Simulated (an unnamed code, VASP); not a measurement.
# AgBr: VASP beside the unnamed code

Aim: how closely do two programs agree when they are given the same cell, functional and k mesh? The cell is taken from a series of VASP runs on this material, whose earlier steps may have relaxed, scaled or displaced it; both programs get it as it stands.

Method: plane waves, with VASP 6.6.1 beside it; relaxation of cell and atoms at LDA, in the unnamed code.

**1. The structure**

Symmetry: Fm-3m, No. 225, cubic system. The conventional cell has a = 5.588 Å, b = 5.588 Å, c = 5.588 Å, α = 90.00°, β = 90.00°, γ = 90.00°. Nearest to Ag lie 6 Br at 2.79 Å. Br has 6 Ag at 2.79 Å nearest. Farther neighbours and most contacts between anions are not listed.

**2. The unnamed code: relaxation of cell and atoms, LDA**

The unnamed code runs on its default PAW (the set named soft_2) files.

The relaxed volume is the usual yardstick between codes: its relative difference is about their pressure difference at one cell divided by the bulk modulus.

The input, input.yaml:

```yaml
crystal:
  lattice:
    - [0.0, 2.7940280234, 2.7940280234]
    - [2.7940280234, 0.0, 2.7940280234]
    - [2.7940280234, 2.7940280234, 0.0]
  atoms:
    - { symbol: Ag, position: [0.0, 0.0, 0.0] }
    - { symbol: Br, position: [0.5, 0.5, 0.5] }
hamiltonian:
  xc: lda
  pseudopotentials: { kind: paw }
kpoints:
  mp_grid: { grid: [6, 6, 6] }
scf:
  occupations: { method: gaussian, width: 0.03 }
relax:
  f_tol: 0.01
  max_steps: 60
  cell: { stress_tol: 0.05 }
output:
  forces: true
  stress: true
```

The run is started by

```bash
$ dft run input.yaml --threads 4 --pin off --max-ram 9216MiB --backend cpu --events-out ev --progress --plain --runs-dir out
```

Numbers of over 12 decimals in the logs are rounded to 6 here.

Output:

```text
Engine: dft, x86_64-unknown-linux-gnu
Pseudopotentials: kind: paw
Pseudopotential: Ag, paw, valence charge 19, recommended cutoff 420 eV (normal), Ag.paw
Pseudopotential: Br, paw, valence charge 7, recommended cutoff 420 eV (normal), Br.paw
Functional definition: SPW92
  exchange = slater_x
  correlation = pw_c
Crystal: 2 atoms, lattice volume = 43.624 Å³
Basis set: ecut = 420 eV, 869 PW (Γ)
Bands: 17, of which v1, the nominal top of the filled ones, is band 13 counted from 1 (12 counted from 0)
Symmetry: 48 space group operations
Space group: Fm-3m (ITA 225), of the structure as read, at distance tolerance 3.5e-5 Å
k-points: 16 of 216
Non-local potential: Ag, projectors of the file, l = 0: 3, l = 1: 2, l = 2: 2, l = 3: 1
Non-local potential: Br, projectors of the file, l = 0: 2, l = 1: 2, l = 2: 2
PAW form: soft (Blöchl's): semilocal exchange-correlation on the pseudo side does not see the compensation charge
PAW frozen core: Ag, regenerated for the run's functional, and the local potential with it (the file was generated under x = pbe(κ = 0.804, μ = 0.219515), c = pbe(β = 0.066725))
PAW frozen core: Br, regenerated for the run's functional, and the local potential with it (the file was generated under x = pbe(κ = 0.804, μ = 0.219515), c = pbe(β = 0.066725))
PAW one-centre angular grid: Ag, 590 points (default); XC on 64 Gauss nodes
PAW one-centre angular grid: Br, 110 points (default); XC on 64 Gauss nodes
Initial density: superposition of atomic densities (neutral atoms: chi_scale 0, normalization atom), corrected by the library's trained network
Initial wavefunctions: pseudopotential atomic-orbital guess
Functional: x = slater, c = lda
SCF iter   1: F=—  HF=-10152.477316 eV  |F-HF|=—  |Δ(HF+E_count)|=         —  Δρ=9.70e-3  dr2=3.29e-2  ethr=1.77e-3  ⟨swp⟩=5.2  Hψ=1328  notcnv=0
preconditioner: auto → none  [insulator: Δε(μ)=0.281 eV  Ē_g=10.788 eV  σ=0.030 eV  W_gap=1.00  n_scr=14 (ndim 8)  ℏωp=23.9 eV  f_vac=0.014  D(μ)=0.00/eV (n_scr^D=0)  ε∞_Penn≈5.9]
SCF iter   2: F=—  HF=-10152.471135 eV  |F-HF|=—  |Δ(HF+E_count)|=   6.18e-3  Δρ=4.73e-3  dr2=6.73e-3  ethr=1.27e-4  ⟨swp⟩=2.8  Hψ=643  notcnv=0
SCF iter   3: F=—  HF=-10152.469214 eV  |F-HF|=—  |Δ(HF+E_count)|=   1.92e-3  Δρ=1.91e-3  dr2=6.81e-4  ethr=2.59e-5  ⟨swp⟩=2.4  Hψ=498  notcnv=0
SCF iter   4: F=—  HF=-10152.469062 eV  |F-HF|=—  |Δ(HF+E_count)|=   1.52e-4  Δρ=4.81e-4  dr2=5.03e-5  ethr=2.62e-6  ⟨swp⟩=2.2  Hψ=407  notcnv=0
SCF iter   5: F=—  HF=-10152.469027 eV  |F-HF|=—  |Δ(HF+E_count)|=   3.53e-5  Δρ=3.68e-5  dr2=2.27e-7  ethr=1.93e-7  ⟨swp⟩=1.2  Hψ=283  notcnv=0
SCF iter   6: F=-10152.469027 eV  HF=-10152.469027 eV  |F-HF|=3.82e-9  |Δ(HF+E_count)|=   3.07e-8  Δρ=4.82e-6  dr2=6.12e-9  ethr=3.85e-10  ⟨swp⟩=5.0  Hψ=1047  notcnv=0
SCF 1 converged in 6 iterations: F = -10152.469027 eV  dr2 = 6.12e-9
  greatest PAW one-centre occupation: 1.002 electrons in one spin orbital (limit 2), on the Ag atom at site 0 (counted from 0), in its partial waves of l = 0
relax step   1: F+E_penalty+E_count = -10152.46902670 eV  Δ(F+E_penalty+E_count) = +0.000e0 eV  max|allowed force component| = 8.382e-31 eV/Å  Δτ_max = 0.0000 Å  P = -0.105 GPa  Ω = 43.624 Å³  (6 SCF iters, dr2 threshold 1.00e-7 eV, accepted)
[...]
relax step   2: F+E_penalty+E_count = -10152.46906463 eV  Δ(F+E_penalty+E_count) = -3.793e-5 eV  max|allowed force component| = 4.602e-30 eV/Å  Δτ_max = 0.0000 Å  P = +0.060 GPa  Ω = 43.510 Å³  energy of the carried Pulay correction = +2.177e-5 eV  (4 SCF iters, dr2 threshold 2.75e-8 eV, accepted)
[...]
relax step   3: F+E_penalty+E_count = -10152.46906438 eV  Δ(F+E_penalty+E_count) = +2.463e-7 eV  max|allowed force component| = 1.775e-30 eV/Å  Δτ_max = 0.0000 Å  P = -0.000 GPa  Ω = 43.551 Å³  energy of the carried Pulay correction = +1.387e-5 eV  (3 SCF iters, dr2 threshold 8.94e-9 eV, accepted)
[...]
relax step   4: F+E_penalty+E_count = -10152.46906177 eV  Δ(F+E_penalty+E_count) = +2.616e-6 eV  max|allowed force component| = 9.335e-30 eV/Å  Δτ_max = 0.0000 Å  P = -0.000 GPa  Ω = 43.551 Å³  stress off target by 3.52e-4 GPa  SCF on the basis re-selected at this cell (its energy is not comparable with the rows above)  (3 SCF iters)
basis re-selected at this cell: Δ(F+E_penalty+E_count) = +2.616e-6 eV, ΔP = -0.000 GPa vs the last step (what re-selecting the basis moved, of the pressure what is left beyond the Pulay correction that the steps carried, after the strain that the cell walked since its last selection, with what the two solves' SCF thresholds leave and, on support functions, any second-order correction that the steps lacked; it is no m [...]
SCF converged after 3 iterations
Free energy (F): -10152.469062 eV
Harris-Foulkes:  -10152.469062 eV  (|F-HF|=1.82e-12)
Internal energy: -10152.469062 eV  (E = F + TS)
E sigma→0 (E₀):  -10152.469062 eV
Fermi energy:    9.528123 eV
--- Per-component energies (eV) ---
  E_band       = -342.101301
  E_kinetic    = 663.128060
  E_local      = -3207.716776  (includes V_loc(G=0)·N_el)
  E_nonlocal   = 161.722014
  E_hartree    = 1404.415122
  E_xc         = -443.720589
  E_vxc        = -337.987138  (∫ρ·V_xc dr)
  E_paw        = -5934.218438  (= ΣΔE_a)
  E_vpaw       = -430.077947  (= ΣTr[D̂ρ^β])
  E_aug_tail   = 0.000265  (compensation charges beyond the density's cutoff)
  E_ewald      = -2797.010037
  E_core_change = 0.931319  (= ΣΔE_core)
  E_smearing   = -0.000000  (= −TS)
  E_closure    = 0.000000  (closes the sum)
  Σ components = -10152.469062   (vs F -10152.469062, Δ=0.00e0)
--- Forces (eV/Å), atoms counted from 1 ---
  atom   1  Ag     0.00000000    -0.00000000    -0.00000000
  atom   2  Br    -0.00000000     0.00000000    -0.00000000
  max |Σ_I F_I| component: 1.08e-29 eV/Å
--- Stress (GPa, compression-positive) ---
       -0.000352      -0.000000      -0.000000
       -0.000000      -0.000352      -0.000000
       -0.000000      -0.000000      -0.000352
  P = ⅓ Tr σ = -0.0004 GPa (-0.004 kbar)
--- Relaxed structure (3 steps of the walk, 3 accepted, 1 SCFs on fresh bases) ---
  F+E_penalty+E_count = -10152.46906177 eV   max|allowed force component| = 9.335e-30 eV/Å   (the final SCF, on the basis selected at the relaxed cell)
  cell:  # Å, volume = 43.5512 Å³
    - [0, 2.792479, 2.792479]
    - [2.792479, 0, 2.792479]
    - [2.792479, 2.792479, 0]
  atoms:
    - { symbol: Ag, position: [0, 0, 0] }
    - { symbol: Br, position: [0.5, 0.5, 0.5] }
```

The job ended after 0.79 s (4 threads of Intel Xeon Platinum 8375C at 2.90GHz (Ice Lake), shared host; peak memory 0.37 GiB).

**3. VASP: relaxation of cell and atoms, LDA**

The same cell, functional (in two slightly different forms), mesh and smearing now go to VASP, with its own data sets and cutoff.

Lines of VASP's logs that name or quote its potential files are left out.

The input, INCAR:

```
SYSTEM = AgBr
PREC = Accurate
ENCUT = 450
EDIFF = 1E-06
NELM = 100
ISMEAR = 0
SIGMA = 0.03
LREAL = .FALSE.
ALGO = Normal
GGA = CA
NBANDS = 15
LASPH = .TRUE.
LORBIT = 11
LWAVE = .FALSE.
LCHARG = .FALSE.
KPAR = 4
IBRION = 2
NSW = 50
ISIF = 3
EDIFFG = -0.006
```

The input, POSCAR:

```
AgBr
1.0
    0.0000000000      2.7940280234      2.7940280234
    2.7940280234      0.0000000000      2.7940280234
    2.7940280234      2.7940280234      0.0000000000
Ag Br
1 1
Direct
    0.0000000000      0.0000000000      0.0000000000
    0.5000000000      0.5000000000      0.5000000000
```

The input, KPOINTS:

```
Automatic mesh
0
Gamma
6 6 6
0 0 0
```

PAW data sets: Ag and Br (LDA family, release 64).

The run is started by

```bash
$ mpirun -np 4 vasp_std
```

Output:

```text
[banner, memory and clock lines left out]
running    4 mpi-ranks, on    1 nodes
 distrk:  each k-point on    1 cores,    4 groups
 distr:  one band on    1 cores,    1 groups

 POSCAR found type information on POSCAR AgBr
 POSCAR found :  2 types and       2 ions
 LDA part: xc-table for (Slater(with rela. corr.)+CA(PZ))
 , standard interpolation
 POSCAR, INCAR and KPOINTS ok, starting setup
 FFT: planning ... GRIDC
 FFT: planning ... GRID_SOFT
 FFT: planning ... GRID
 WAVECAR not read
 entering main loop
       N       E                     dE             d eps       ncg     rms          rms(c)
DAV:   1     0.859639583493E+02    0.85964E+02   -0.77618E+03   512   0.947E+02
DAV:   2    -0.345926291221E+01   -0.89423E+02   -0.82486E+02   599   0.211E+02
DAV:   3    -0.650717490597E+01   -0.30479E+01   -0.30412E+01   564   0.403E+01
DAV:   4    -0.652410401918E+01   -0.16929E-01   -0.16928E-01   585   0.324E+00
DAV:   5    -0.652426164870E+01   -0.15763E-03   -0.15763E-03   627   0.307E-01    0.771E+00
DAV:   6    -0.641731516932E+01    0.10695E+00   -0.22275E-01   550   0.688E+00    0.509E+00
DAV:   7    -0.641118309990E+01    0.61321E-02   -0.41672E-02   536   0.146E+00    0.177E+00
DAV:   8    -0.640992873811E+01    0.12544E-02   -0.24097E-03   592   0.515E-01    0.236E-01
DAV:   9    -0.640982473359E+01    0.10400E-03   -0.35380E-04   564   0.198E-01    0.430E-02
DAV:  10    -0.640982501963E+01   -0.28604E-06   -0.90088E-06   585   0.435E-02
   1 F= -.64098250E+01 E0= -.64098250E+01  d E =-.640983E+01
 curvature:   0.00 expect dE= 0.000E+00 dE for cont linesearch  0.000E+00
 trial: gam= 0.00000 g(F)=  0.913E-63 g(S)=  0.256E-05 ort = 0.000E+00 (trialstep = 0.100E+01)
 search vector abs. value=  0.256E-05
 reached required accuracy - stopping structural energy minimisation
```

Hardware: 4 MPI ranks of AMD EPYC 9R45 (Zen 5), shared host.

Parts of OUTCAR (step 3):

```text
ion  position               nearest neighbor table
   1  0.000  0.000  0.000-   2 2.79   2 2.79   2 2.79   2 2.79   2 2.79   2 2.79
   2  0.500  0.500  0.500-   1 2.79   1 2.79   1 2.79   1 2.79   1 2.79   1 2.79

  LATTYP: Found a face centered cubic cell.
 ALAT       =     5.5880560468

 Subroutine GETGRP returns: Found 48 space group operations
 (whereof 48 operations were pure point group operations)

The static configuration has the point symmetry O_h .

 Found     16 irreducible k-points:

   k-points           NKPTS =     16   k-points in BZ     NKDIM =     16   number of bands    NBANDS=     15

   dimension x,y,z NGX =    28 NGY =   28 NGZ =   28
   dimension x,y,z NGXF=    56 NGYF=   56 NGZF=   56

   ENCUT  =  450.0 eV  33.07 Ry    5.75 a.u.   6.83  6.83  6.83*2*pi/ulx,y,z

   NELECT =      18.0000    total number of electrons

 k-points in reciprocal lattice and weights: Automatic mesh
   0.00000000  0.00000000  0.00000000       0.005
   0.16666667  0.00000000  0.00000000       0.037
   0.33333333  0.00000000  0.00000000       0.037
   0.50000000  0.00000000  0.00000000       0.019
   0.16666667  0.16666667  0.00000000       0.028
   0.33333333  0.16666667  0.00000000       0.111
   0.50000000  0.16666667  0.00000000       0.111
  -0.33333333  0.16666667  0.00000000       0.111
  -0.16666667  0.16666667  0.00000000       0.056
[...]
-0.33333333  0.33333333  0.16666667       0.111
  -0.33333333  0.50000000  0.16666667       0.056

 average (electrostatic) potential at core
       1 -73.3392       2 -67.2587

 E-fermi :   4.7143

 k-point     1 :       0.0000    0.0000    0.0000
  band No.  band energies     occupation
    ...
      5       1.3063      2.00000
      6       1.3063      2.00000
      7       2.3228      2.00000
      8       2.3228      2.00000
      9       2.3228      2.00000
     10       4.9691      0.00000
     11      14.3701      0.00000
     12      14.3701      0.00000
     13      14.3701      0.00000
     14      15.2449      0.00000
    ...

 k-point     2 :       0.1667    0.0000    0.0000
  band No.  band energies     occupation
    ...
      5       1.3958      2.00000
      6       1.3958      2.00000
      7       1.8584      2.00000
      8       3.1163      2.00000
      9       3.1163      2.00000
     10       6.4131      0.00000
     11      12.3635      0.00000
     12      13.5613      0.00000
     13      13.5613      0.00000
     14      15.4933      0.00000
    ...

 k-point     3 :       0.3333    0.0000    0.0000
  band No.  band energies     occupation
    ...
      5       1.5883      2.00000
      6       1.5883      2.00000
      7       1.9626      2.00000
      8       4.1110      2.00000
      9       4.1110      2.00000
     10       7.8155      0.00000
     11      11.2200      0.00000
     12      11.7391      0.00000
     13      11.7391      0.00000
     14      15.8145      0.00000
    ...

  Total       -0.0059447     -0.0059447     -0.0059447     -0.0000000     -0.0000000      0.0000000
  in kB       -0.2183331     -0.2183331     -0.2183331     -0.0000000     -0.0000000      0.0000000
  external PRESSURE =      -0.2183331 kB  Pullay stress =       0.0000000 kB

  energy-cutoff  :      450.00
  volume of cell :       43.62
      direct lattice vectors                 reciprocal lattice vectors
     0.000000000  2.794028023  2.794028023    -0.178953108  0.178953108  0.178953108
     2.794028023  0.000000000  2.794028023     0.178953108 -0.178953108  0.178953108
     2.794028023  2.794028023  0.000000000     0.178953108  0.178953108 -0.178953108

 POSITION                                       TOTAL-FORCE (eV/Angst)
 -----------------------------------------------------------------------------------
      0.00000      0.00000      0.00000         0.000000     -0.000000     -0.000000
      2.79403      2.79403      2.79403        -0.000000      0.000000      0.000000
 -----------------------------------------------------------------------------------
    total drift:                                0.000000      0.000000      0.000000

  FREE ENERGIE OF THE ION-ELECTRON SYSTEM (eV)
  ---------------------------------------------------
  free  energy   TOTEN  =        -6.4098250196 eV

  energy  without entropy=       -6.4098250196  energy(sigma->0) =       -6.40982502

 reached required accuracy - stopping structural energy minimisation

 total charge
# of ion       s       p       d       tot
------------------------------------------
    1        0.263   0.192   9.332   9.786
    2        1.619   3.184   0.037   4.840
--------------------------------------------------
tot          1.882   3.376   9.369  14.627

[... 3 further parts left out ...]
```

**4. Side by side**

Known differences besides the potentials themselves: the two LDA forms differ slightly; both relaxations stop at a tolerance, which leaves soft axes loose, and VASP keeps its plane-wave basis; the data sets hold 26 valence electrons in the unnamed code (default PAW (the set named soft_2) files) and 18 in VASP; the cutoff is 420 eV in the unnamed code and 450 eV in VASP; VASP's log shows a relativistic correction to its local exchange, the unnamed code's none; the unnamed code adds a Pulay correction to the stress that steers its cell, VASP none. Total energies have different zeros and are not compared.

Both answers:

```csv
quantity,unnamed code,VASP,difference
volume (Å³),43.55,43.62,-0.17 %
"edge a after relaxation, in the typed setting (Å)",3.949,3.951,-0.06 %
```

The walks stopped with 0.00 GPa left in the unnamed code and -0.02 GPa in VASP; each walk ends within a tolerance, so the volume difference is uncertain by about these residues over the bulk modulus, most in soft cells.

**5. Summary of results**

| Item | Value |
| --- | --- |
| difference in volume (relaxation of cell and atoms, LDA) | -0.17 % |

What this shows: The difference in volume is -0.17 % (relaxation of cell and atoms, LDA), within the 1.2 % picked in this series as the mark of a large difference, as far as the stopping tolerances let one tell. Such differences can come from data sets, numerical settings and the points named under the comparisons, not from the functional's error against experiment.

[Lines on the potential files, build, host, timing and source positions are cut from VASP's logs without a mark.]

[Logs are printed without paths, hosts, clocks, repeated set-up lines and the standing remarks that a program may print on its own settings, such as how far it seeks lower states.]

[Hosts, paths, dates, database ids (printed as entryN), source tags and the programs' standing remarks are cut or masked in the printed files.]
